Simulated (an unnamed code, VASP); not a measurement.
# CoSn: VASP beside the unnamed code, part 2 of 2

One calculation is typed for both programs; each brings its own data sets. How far apart do they land? The structure shown comes from an earlier run, which isn't shown and may have moved the atoms alone.

VASP 6.6.1 and the unnamed code.

So far: The structure; the unnamed code: elastic constants, LDA.

### Step 3. VASP: elastic constants, LDA

Level of this step: LDA, no spin polarisation; plane waves and PAW (Co, Sn_d) (VASP).

The same cell, functional (in two slightly different forms), mesh and smearing now go to VASP, with its own data sets.

Lines of VASP's logs that name or quote its potential files are left out.

The input, INCAR:

```
SYSTEM = CoSn
PREC = Accurate
ENCUT = 600
EDIFF = 1E-08
NELM = 120
ISMEAR = 1
SIGMA = 0.25
LREAL = .FALSE.
ALGO = Normal
GGA = CA
NBANDS = 42
LASPH = .TRUE.
LORBIT = 11
LWAVE = .FALSE.
LCHARG = .FALSE.
ISIF = 3
IBRION = 6
NFREE = 2
POTIM = 0.015
NSW = 1
GGA_COMPAT = .FALSE.
KPAR = 2
```

The input, POSCAR:

```
CoSn
1.0
    5.1736666924      0.0000000000      0.0000000000
   -2.5868333462      4.4805267864      0.0000000000
    0.0000000000      0.0000000000      4.1203437628
Co Sn
3 3
Direct
    0.0000000000      0.5000000000      0.0000000000
    0.5000000000      0.5000000000      0.0000000000
    0.5000000000      0.0000000000      0.0000000000
    0.6666666667      0.3333333333      0.5000000000
    0.3333333333      0.6666666667      0.5000000000
    0.0000000000      0.0000000000      0.0000000000
```

The input, KPOINTS:

```
Automatic mesh
0
Gamma
6 6 8
0 0 0
```

PAW data sets: Co and Sn_d (LDA family, release 64).

On the command line:

```sh
$ mpirun -np 2 vasp_std
```

Numbers of over 12 decimals in the logs are rounded to 6 here.

Log:

```text
[banner, memory and clock lines left out]
running    2 mpi-ranks, on    1 nodes
 distrk:  each k-point on    1 cores,    2 groups
 distr:  one band on    1 cores,    1 groups

 POSCAR found type information on POSCAR CoSn
 POSCAR found :  2 types and       6 ions
 LDA part: xc-table for (Slater(with rela. corr.)+CA(PZ))
 , standard interpolation
 POSCAR, INCAR and KPOINTS ok, starting setup
 FFT: planning ... GRIDC
 FFT: planning ... GRID_SOFT
 FFT: planning ... GRID
 WAVECAR not read
 entering main loop
       N       E                     dE             d eps       ncg     rms          rms(c)
DAV:   1     0.729870258480E+03    0.72987E+03   -0.34598E+04  2964   0.290E+03
DAV:   2     0.750375829714E+02   -0.65483E+03   -0.63842E+03  2940   0.676E+02
DAV:   3    -0.356223672817E+02   -0.11066E+03   -0.10772E+03  2960   0.250E+02
DAV:   4    -0.417202743021E+02   -0.60979E+01   -0.60362E+01  3446   0.649E+01
DAV:   5    -0.419071172009E+02   -0.18684E+00   -0.18666E+00  3982   0.105E+01    0.153E+01
DAV:   6    -0.424087178530E+02   -0.50160E+00   -0.26673E+01  3512   0.516E+01    0.133E+01
DAV:   7    -0.393990906438E+02    0.30096E+01   -0.14262E+01  3416   0.399E+01    0.553E+00
DAV:   8    -0.391413545729E+02    0.25774E+00   -0.15226E+00  3250   0.916E+00    0.134E+00
DAV:   9    -0.391202283505E+02    0.21126E-01   -0.16769E-01  3594   0.460E+00    0.422E-01
DAV:  10    -0.391194113344E+02    0.81702E-03   -0.15192E-02  3276   0.111E+00    0.282E-01
DAV:  11    -0.391177778956E+02    0.16334E-02   -0.15537E-03  4154   0.386E-01    0.103E-01
DAV:  12    -0.391177030626E+02    0.74833E-04   -0.29516E-04  3986   0.144E-01    0.302E-02
DAV:  13    -0.391177042583E+02   -0.11956E-05   -0.48100E-05  3296   0.850E-02    0.691E-03
DAV:  14    -0.391177042637E+02   -0.54206E-08   -0.30415E-06  4034   0.156E-02    0.487E-03
DAV:  15    -0.391177042088E+02    0.54885E-07   -0.40585E-07  3606   0.690E-03    0.114E-03
DAV:  16    -0.391177042011E+02    0.77098E-08   -0.10163E-07  3686   0.419E-03    0.296E-04
DAV:  17    -0.391177041999E+02    0.11387E-08   -0.81998E-09  1628   0.914E-04
   1 F= -.39117704E+02 E0= -.39131084E+02  d E =0.401387E-01
[... from here on, the cycles between the ionic steps are left out ...]
   2 F= -.39101486E+02 E0= -.39115507E+02  d E =0.420647E-01
  18 F= -.39116646E+02 E0= -.39130026E+02  d E =0.401409E-01
  19 F= -.39116646E+02 E0= -.39130026E+02  d E =0.401411E-01
  20 F= -.39115900E+02 E0= -.39129275E+02  d E =0.401253E-01
  21 F= -.39115900E+02 E0= -.39129275E+02  d E =0.401253E-01
  22 F= -.39116627E+02 E0= -.39130003E+02  d E =0.401286E-01
  23 F= -.39116627E+02 E0= -.39130003E+02  d E =0.401287E-01
  24 F= -.39117234E+02 E0= -.39130614E+02  d E =0.401390E-01
 Finite differences progress:
  Degree of freedom:  12/ 12
  Displacement:        1/  2
  Total:              23/ 24
 bond charge predicted
       N       E                     dE             d eps       ncg     rms          rms(c)
DAV:   1    -0.391035879932E+02    0.13646E-01   -0.44305E+00  3462   0.763E+00    0.378E-01
DAV:   2    -0.391170646474E+02   -0.13477E-01   -0.13530E-01  3668   0.218E+00    0.115E-01
DAV:   3    -0.391172270970E+02   -0.16245E-03   -0.21614E-03  3946   0.433E-01    0.106E-01
DAV:   4    -0.391172450778E+02   -0.17981E-04   -0.22997E-04  3772   0.143E-01    0.911E-02
DAV:   5    -0.391172362803E+02    0.87976E-05   -0.32164E-05  3780   0.746E-02    0.595E-02
DAV:   6    -0.391172339677E+02    0.23125E-05   -0.11410E-05  3334   0.664E-02    0.401E-03
DAV:   7    -0.391172340752E+02   -0.10745E-06   -0.33642E-06  3934   0.278E-02    0.412E-03
DAV:   8    -0.391172340789E+02   -0.37471E-08   -0.12426E-06  3302   0.875E-03    0.994E-04
DAV:   9    -0.391172340781E+02    0.79854E-09   -0.66120E-08  3208   0.328E-03
  25 F= -.39117234E+02 E0= -.39130614E+02  d E =0.401389E-01
 Finite differences progress:
  Degree of freedom:  12/ 12
  Displacement:        2/  2
  Total:              24/ 24
```

From OUTCAR (step 3):

```text
ion  position               nearest neighbor table
   1  0.000  0.500  0.000-   4 2.54   5 2.54   4 2.54   5 2.54   2 2.59   2 2.59   6 2.59   6 2.59
                             3 2.59   3 2.59
   2  0.500  0.500  0.000-   4 2.54   5 2.54   4 2.54   5 2.54   1 2.59   1 2.59   6 2.59   3 2.59
                             3 2.59   6 2.59
   3  0.500  0.000  0.000-   4 2.54   5 2.54   4 2.54   5 2.54   6 2.59   6 2.59   1 2.59   2 2.59
                             2 2.59   1 2.59
   4  0.667  0.333  0.500-   1 2.54   1 2.54   3 2.54   3 2.54   2 2.54   2 2.54   5 2.99   5 2.99
                             5 2.99   6 3.63   6 3.63   6 3.63   6 3.63   6 3.63   6 3.63
   5  0.333  0.667  0.500-   1 2.54   1 2.54   3 2.54   3 2.54   2 2.54   2 2.54   4 2.99   4 2.99
                             4 2.99   6 3.63   6 3.63   6 3.63   6 3.63   6 3.63   6 3.63
   6  0.000  0.000  0.000-   3 2.59   3 2.59   1 2.59   1 2.59   2 2.59   2 2.59   5 3.63   4 3.63
                             5 3.63   4 3.63   4 3.63   5 3.63   5 3.63   4 3.63   5 3.63   5 3.63

  LATTYP: Found a hexagonal cell.
 ALAT       =     5.1736666924
 C/A-ratio  =     0.7964068827

 Subroutine GETGRP returns: Found 24 space group operations
 (whereof 24 operations were pure point group operations)

The static configuration has the point symmetry D_6h.

 Found     35 irreducible k-points:

   k-points           NKPTS =     35   k-points in BZ     NKDIM =     35   number of bands    NBANDS=     42

   dimension x,y,z NGX =    42 NGY =   42 NGZ =   36
   dimension x,y,z NGXF=    84 NGYF=   84 NGZF=   72

   ENCUT  =  600.0 eV  44.10 Ry    6.64 a.u.  10.33 10.33  8.23*2*pi/ulx,y,z

   NELECT =      69.0000    total number of electrons

 k-points in reciprocal lattice and weights: Automatic mesh
   0.00000000  0.00000000  0.00000000       0.003
   0.16666667  0.00000000  0.00000000       0.021
   0.33333333  0.00000000  0.00000000       0.021
   0.50000000  0.00000000  0.00000000       0.010
   0.16666667  0.16666667  0.00000000       0.021
   0.33333333  0.16666667  0.00000000       0.042
   0.33333333  0.33333333  0.00000000       0.007
   0.00000000  0.00000000  0.12500000       0.007
   0.16666667  0.00000000  0.12500000       0.042
[...]
0.33333333  0.16666667  0.50000000       0.042
   0.33333333  0.33333333  0.50000000       0.007

 average (electrostatic) potential at core
       1 -77.1870       2 -77.1870       3 -77.1870       4 -95.9617       5 -95.9617
       6 -96.0600

 E-fermi :  10.4922

 k-point     1 :       0.0000    0.0000    0.0000
  band No.  band energies     occupation
    ...
     30      10.0319      2.02581
     31      10.0485      2.03084
     32      10.0485      2.03084
     33      10.0724      2.03892
     34      10.0724      2.03892
     35      11.0374     -0.00854
     36      11.2346     -0.00022
     37      11.9893     -0.00000
     38      11.9893     -0.00000
     39      13.6493     -0.00000
    ...

 k-point     2 :       0.1667    0.0000    0.0000
  band No.  band energies     occupation
    ...
     30       9.9493      2.00884
     31      10.0370      2.02729
     32      10.0645      2.03616
     33      10.1387      2.06251
     34      10.2792      2.00440
     35      11.0543     -0.00661
     36      11.5986     -0.00000
     37      12.1335     -0.00000
     38      12.3974     -0.00000
     39      13.8472     -0.00000
    ...

 k-point     3 :       0.3333    0.0000    0.0000
  band No.  band energies     occupation
    ...
     29       9.0796      2.00000
     30       9.7179      2.00011
     31       9.9185      2.00552
     32      10.0620      2.03529
     33      10.1388      2.06253
     34      10.9086     -0.04012
     35      11.2015     -0.00045
     36      12.0113     -0.00000
     37      12.8634     -0.00000
[...]
--------------------------------------------------------------------------------

 Eigenvectors and eigenvalues of the dynamical matrix
 ----------------------------------------------------

   1 f  =    8.541324 THz    53.666723 2PiTHz  284.907907 cm-1    35.324063 meV
             X         Y         Z           dx          dy          dz
     -1.293417  2.240263  0.000000     0.000000    0.000000    0.436771
      1.293417  2.240263  0.000000    -0.000000   -0.000000    0.436771
      2.586833  0.000000  0.000000    -0.000000   -0.000000    0.436771
      2.586833  1.493509  2.060172    -0.000000   -0.000000   -0.462433
     -0.000000  2.987018  2.060172    -0.000000   -0.000000   -0.462433
      0.000000  0.000000  0.000000     0.000000    0.000000    0.001734

   2 f  =    8.275754 THz    51.998096 2PiTHz  276.049438 cm-1    34.225753 meV
             X         Y         Z           dx          dy          dz
     -1.293417  2.240263  0.000000    -0.500000   -0.288675    0.000000
      1.293417  2.240263  0.000000     0.500000   -0.288675    0.000000
      2.586833  0.000000  0.000000     0.000000    0.577350    0.000000
      2.586833  1.493509  2.060172     0.000000   -0.000000   -0.000000
     -0.000000  2.987018  2.060172     0.000000   -0.000000   -0.000000
      0.000000  0.000000  0.000000    -0.000000    0.000000    0.000000

   3 f  =    7.654227 THz    48.092927 2PiTHz  255.317531 cm-1    31.655325 meV
             X         Y         Z           dx          dy          dz
     -1.293417  2.240263  0.000000     0.459205   -0.298748   -0.000000
      1.293417  2.240263  0.000000    -0.459206   -0.298748   -0.000000
      2.586833  0.000000  0.000000     0.000001    0.496619   -0.000000
      2.586833  1.493509  2.060172     0.000000   -0.135162   -0.000000
     -0.000000  2.987018  2.060172     0.000000   -0.135162    0.000000
      0.000000  0.000000  0.000000    -0.000000    0.341455    0.000000

   4 f  =    7.654227 THz    48.092927 2PiTHz  255.317531 cm-1    31.655325 meV
             X         Y         Z           dx          dy          dz
     -1.293417  2.240263  0.000000    -0.231497   -0.459205   -0.000000
      1.293417  2.240263  0.000000    -0.231496    0.459206    0.000000
      2.586833  0.000000  0.000000     0.563870   -0.000000    0.000000
      2.586833  1.493509  2.060172     0.135162    0.000000   -0.000000
     -0.000000  2.987018  2.060172     0.135162    0.000000    0.000000
      0.000000  0.000000  0.000000    -0.341455   -0.000000    0.000000

   5 f  =    5.811155 THz    36.512564 2PiTHz  193.839269 cm-1    24.032996 meV
             X         Y         Z           dx          dy          dz
     -1.293417  2.240263  0.000000     0.084320    0.404420    0.000000
      1.293417  2.240263  0.000000    -0.084316    0.404419   -0.000000
      2.586833  0.000000  0.000000     0.000001    0.550463    0.000000
      2.586833  1.493509  2.060172    -0.000001   -0.228862    0.000000
     -0.000000  2.987018  2.060172    -0.000001   -0.228862   -0.000000
      0.000000  0.000000  0.000000    -0.000002   -0.500906   -0.000000

   6 f  =    5.811155 THz    36.512564 2PiTHz  193.839269 cm-1    24.032996 meV
             X         Y         Z           dx          dy          dz
     -1.293417  2.240263  0.000000     0.501781    0.084317   -0.000000
      1.293417  2.240263  0.000000     0.501782   -0.084319   -0.000000
      2.586833  0.000000  0.000000     0.355738   -0.000002    0.000000
      2.586833  1.493509  2.060172    -0.228862    0.000001   -0.000000
     -0.000000  2.987018  2.060172    -0.228862    0.000001    0.000000
      0.000000  0.000000  0.000000    -0.500906    0.000002    0.000000

   7 f  =    5.781684 THz    36.327393 2PiTHz  192.856225 cm-1    23.911114 meV
             X         Y         Z           dx          dy          dz
     -1.293417  2.240263  0.000000    -0.000000   -0.000000   -0.000000
      1.293417  2.240263  0.000000     0.000000   -0.000000    0.000000
      2.586833  0.000000  0.000000     0.000000   -0.000000    0.000000
      2.586833  1.493509  2.060172    -0.000000    0.000000    0.707107
     -0.000000  2.987018  2.060172    -0.000000    0.000000   -0.707107
      0.000000  0.000000  0.000000    -0.000000    0.000000   -0.000000

   8 f  =    5.346638 THz    33.593915 2PiTHz  178.344632 cm-1    22.111906 meV
             X         Y         Z           dx          dy          dz
     -1.293417  2.240263  0.000000    -0.000000   -0.000000    0.000000
      1.293417  2.240263  0.000000    -0.000000    0.000000    0.000000
      2.586833  0.000000  0.000000    -0.000000   -0.000000   -0.000000
      2.586833  1.493509  2.060172     0.000000   -0.707107   -0.000000
     -0.000000  2.987018  2.060172    -0.000000    0.707107    0.000000
      0.000000  0.000000  0.000000     0.000000    0.000000    0.000000

   9 f  =    5.346638 THz    33.593915 2PiTHz  178.344632 cm-1    22.111906 meV
             X         Y         Z           dx          dy          dz
     -1.293417  2.240263  0.000000    -0.000000   -0.000000    0.000000
      1.293417  2.240263  0.000000    -0.000000   -0.000000    0.000000
      2.586833  0.000000  0.000000    -0.000000   -0.000000   -0.000000
      2.586833  1.493509  2.060172    -0.707107   -0.000000    0.000000
     -0.000000  2.987018  2.060172     0.707107    0.000000   -0.000000
      0.000000  0.000000  0.000000     0.000000    0.000000    0.000000

  10 f  =    5.340133 THz    33.553046 2PiTHz  178.127668 cm-1    22.085006 meV
             X         Y         Z           dx          dy          dz
     -1.293417  2.240263  0.000000     0.000000   -0.000000   -0.408186
      1.293417  2.240263  0.000000    -0.000000    0.000000   -0.408310
      2.586833  0.000000  0.000000    -0.000000    0.000000    0.816497
      2.586833  1.493509  2.060172    -0.000000   -0.000000    0.000000
     -0.000000  2.987018  2.060172     0.000000    0.000000   -0.000000
      0.000000  0.000000  0.000000     0.000000    0.000000   -0.000000

  11 f  =    5.340133 THz    33.553046 2PiTHz  178.127668 cm-1    22.085006 meV
             X         Y         Z           dx          dy          dz
     -1.293417  2.240263  0.000000     0.000000    0.000000   -0.707143
      1.293417  2.240263  0.000000     0.000000   -0.000000    0.707071
      2.586833  0.000000  0.000000     0.000000   -0.000000    0.000072
      2.586833  1.493509  2.060172    -0.000000   -0.000000   -0.000000
     -0.000000  2.987018  2.060172     0.000000    0.000000    0.000000
      0.000000  0.000000  0.000000     0.000000   -0.000000   -0.000000

  12 f  =    3.327039 THz    20.904400 2PiTHz  110.978059 cm-1    13.759520 meV
             X         Y         Z           dx          dy          dz
     -1.293417  2.240263  0.000000    -0.000000    0.000000   -0.178879
      1.293417  2.240263  0.000000     0.000000    0.000000   -0.178879
      2.586833  0.000000  0.000000    -0.000000   -0.000000   -0.178879
      2.586833  1.493509  2.060172     0.000000   -0.000000   -0.251776
     -0.000000  2.987018  2.060172     0.000000   -0.000000   -0.251776
      0.000000  0.000000  0.000000    -0.000000    0.000000    0.881603

  13 f  =    3.271107 THz    20.552969 2PiTHz  109.112369 cm-1    13.528204 meV
             X         Y         Z           dx          dy          dz
     -1.293417  2.240263  0.000000     0.178944   -0.230389   -0.000000
      1.293417  2.240263  0.000000    -0.178944   -0.230388   -0.000000
      2.586833  0.000000  0.000000     0.000001    0.079551   -0.000000
      2.586833  1.493509  2.060172    -0.000001    0.454885   -0.000000
     -0.000000  2.987018  2.060172    -0.000001    0.454885   -0.000000
      0.000000  0.000000  0.000000     0.000001   -0.640025    0.000000
    [... 43 further lines ...]
     -0.000000  2.987018  2.060172     0.467428   -0.062807   -0.000000
      0.000000  0.000000  0.000000     0.467886   -0.062868   -0.000000

 ELASTIC MODULI CONTR FROM IONIC RELAXATION (kBar)
 Direction    XX          YY          ZZ          XY          YZ          ZX
 --------------------------------------------------------------------------------
 XX        -106.6660    106.6660     -0.0000      0.0000      0.0000      0.0000
 YY         106.6660   -106.6660      0.0000     -0.0000      0.0000      0.0000
 ZZ          -0.0000      0.0000     -0.0000      0.0000      0.0000      0.0000
 XY           0.0000     -0.0000      0.0000   -106.6660      0.0000      0.0000
 YZ           0.0000      0.0000      0.0000      0.0000      0.0000      0.0000
 ZX           0.0000      0.0000      0.0000      0.0000      0.0000      0.0000
 --------------------------------------------------------------------------------

 TOTAL ELASTIC MODULI (kBar)
 Direction    XX          YY          ZZ          XY          YZ          ZX
 --------------------------------------------------------------------------------
 XX        2721.9883   1182.9473    851.2064      0.0000      0.0000     -0.0000
 YY        1182.9473   2721.9883    851.2064     -0.0000     -0.0000      0.0000
 ZZ         851.2064    851.2064   3104.2011      0.0000      0.0000     -0.0000
 XY           0.0000     -0.0000      0.0000    769.5205      0.0000      0.0000
 YZ          -0.0000     -0.0000      0.0000      0.0000    843.8534      0.0000
 ZX           0.0000      0.0000     -0.0000      0.0000      0.0000    843.8531
 --------------------------------------------------------------------------------

 total charge
# of ion       s       p       d       tot
------------------------------------------
    1        0.422   0.507   7.537   8.466
    2        0.422   0.507   7.537   8.466
    3        0.422   0.507   7.537   8.466
    4        1.144   1.330  10.091  12.564
    5        1.144   1.330  10.091  12.564
    6        1.171   1.169  10.055  12.395
--------------------------------------------------
tot          4.723   5.350  52.848  62.921
```

CONTCAR:

```
CoSn
   1.00000000000000
     5.1736666924000003    0.0000000000000000    0.0000000000000000
    -2.5868333462000002    4.4805267863999996    0.0000000000000000
     0.0000000000000000    0.0000000000000000    4.1203437628000001
  Co              Sn
     3     3
Direct
     0.0000000000000000    0.5000000000000000    0.0000000000000000
     0.5000000000000000    0.5000000000000000    0.0000000000000000
     0.5000000000000000    0.0000000000000000    0.0000000000000000
     0.6666666667000030    0.3333333332999970    0.5000000000000000
     0.3333333332999970    0.6666666667000030    0.5000000000000000
     0.0000000000000000    0.0000000000000000   -0.0036404729468025
```

This run has no spin polarisation, so a moment on Co, if there is one, isn't seen. Its electron count is odd, so without a moment it is a metal by construction.

Levels, forces or a CONTCAR printed for this step are those of its last displaced cell, not of the structure at rest.

### Step 4. Side by side

Known differences besides the potentials themselves: the two LDA forms differ slightly; the data sets hold 93 valence electrons in the unnamed code (on its default PAW (the set named soft_2) files) and 69 in VASP; the cutoff is 420 eV in the unnamed code and 600 eV in VASP; VASP's log shows a relativistic correction to its local exchange, the unnamed code's none; VASP takes each elastic constant from one size of strain, the unnamed code from those that its log lists. Total energies have different zeros and are not compared.

The two programs side by side:

```
 quantity  unnamed  VASP  difference
C11 (GPa)   271.4  272.2     -0.30 %
C22 (GPa)   271.4  272.2     -0.30 %
C33 (GPa)   308.7  310.4     -0.55 %
C12 (GPa)   117.8  118.3     -0.42 %
C13 (GPa)    84.2   85.1     -1.07 %
C23 (GPa)    84.2   85.1     -1.07 %
C44 (GPa)    84.1   84.4     -0.38 %
C55 (GPa)    84.1   84.4     -0.38 %
C66 (GPa)    76.8   77.0     -0.20 %
```

### Step 5. What came out

```
difference in C13 (elastic constants, LDA) : -1.1 %
```

**Reading.** The difference in C13 is -1.1 % (elastic constants, LDA), within the 5 % picked in this series as the mark of a large difference. The data sets hold unlike numbers of valence electrons (93 in the unnamed code and 69 in VASP), so part of the differences may come from the potentials. Such differences can come from data sets, numerical settings and the points named under the comparisons, not from the functional's error against experiment.

[Lines on the potential files, build, host, timing and source positions are cut from VASP's logs without a mark.]

[Logs are printed without paths, hosts, clocks, repeated set-up lines and the standing remarks that a program may print on its own settings, such as how far it seeks lower states.]

[Hosts, paths, dates, database ids (printed as entryN), source tags and the programs' standing remarks are cut or masked in the printed files.]

[VASP runs that did not converge can be left out without a line of their own.]
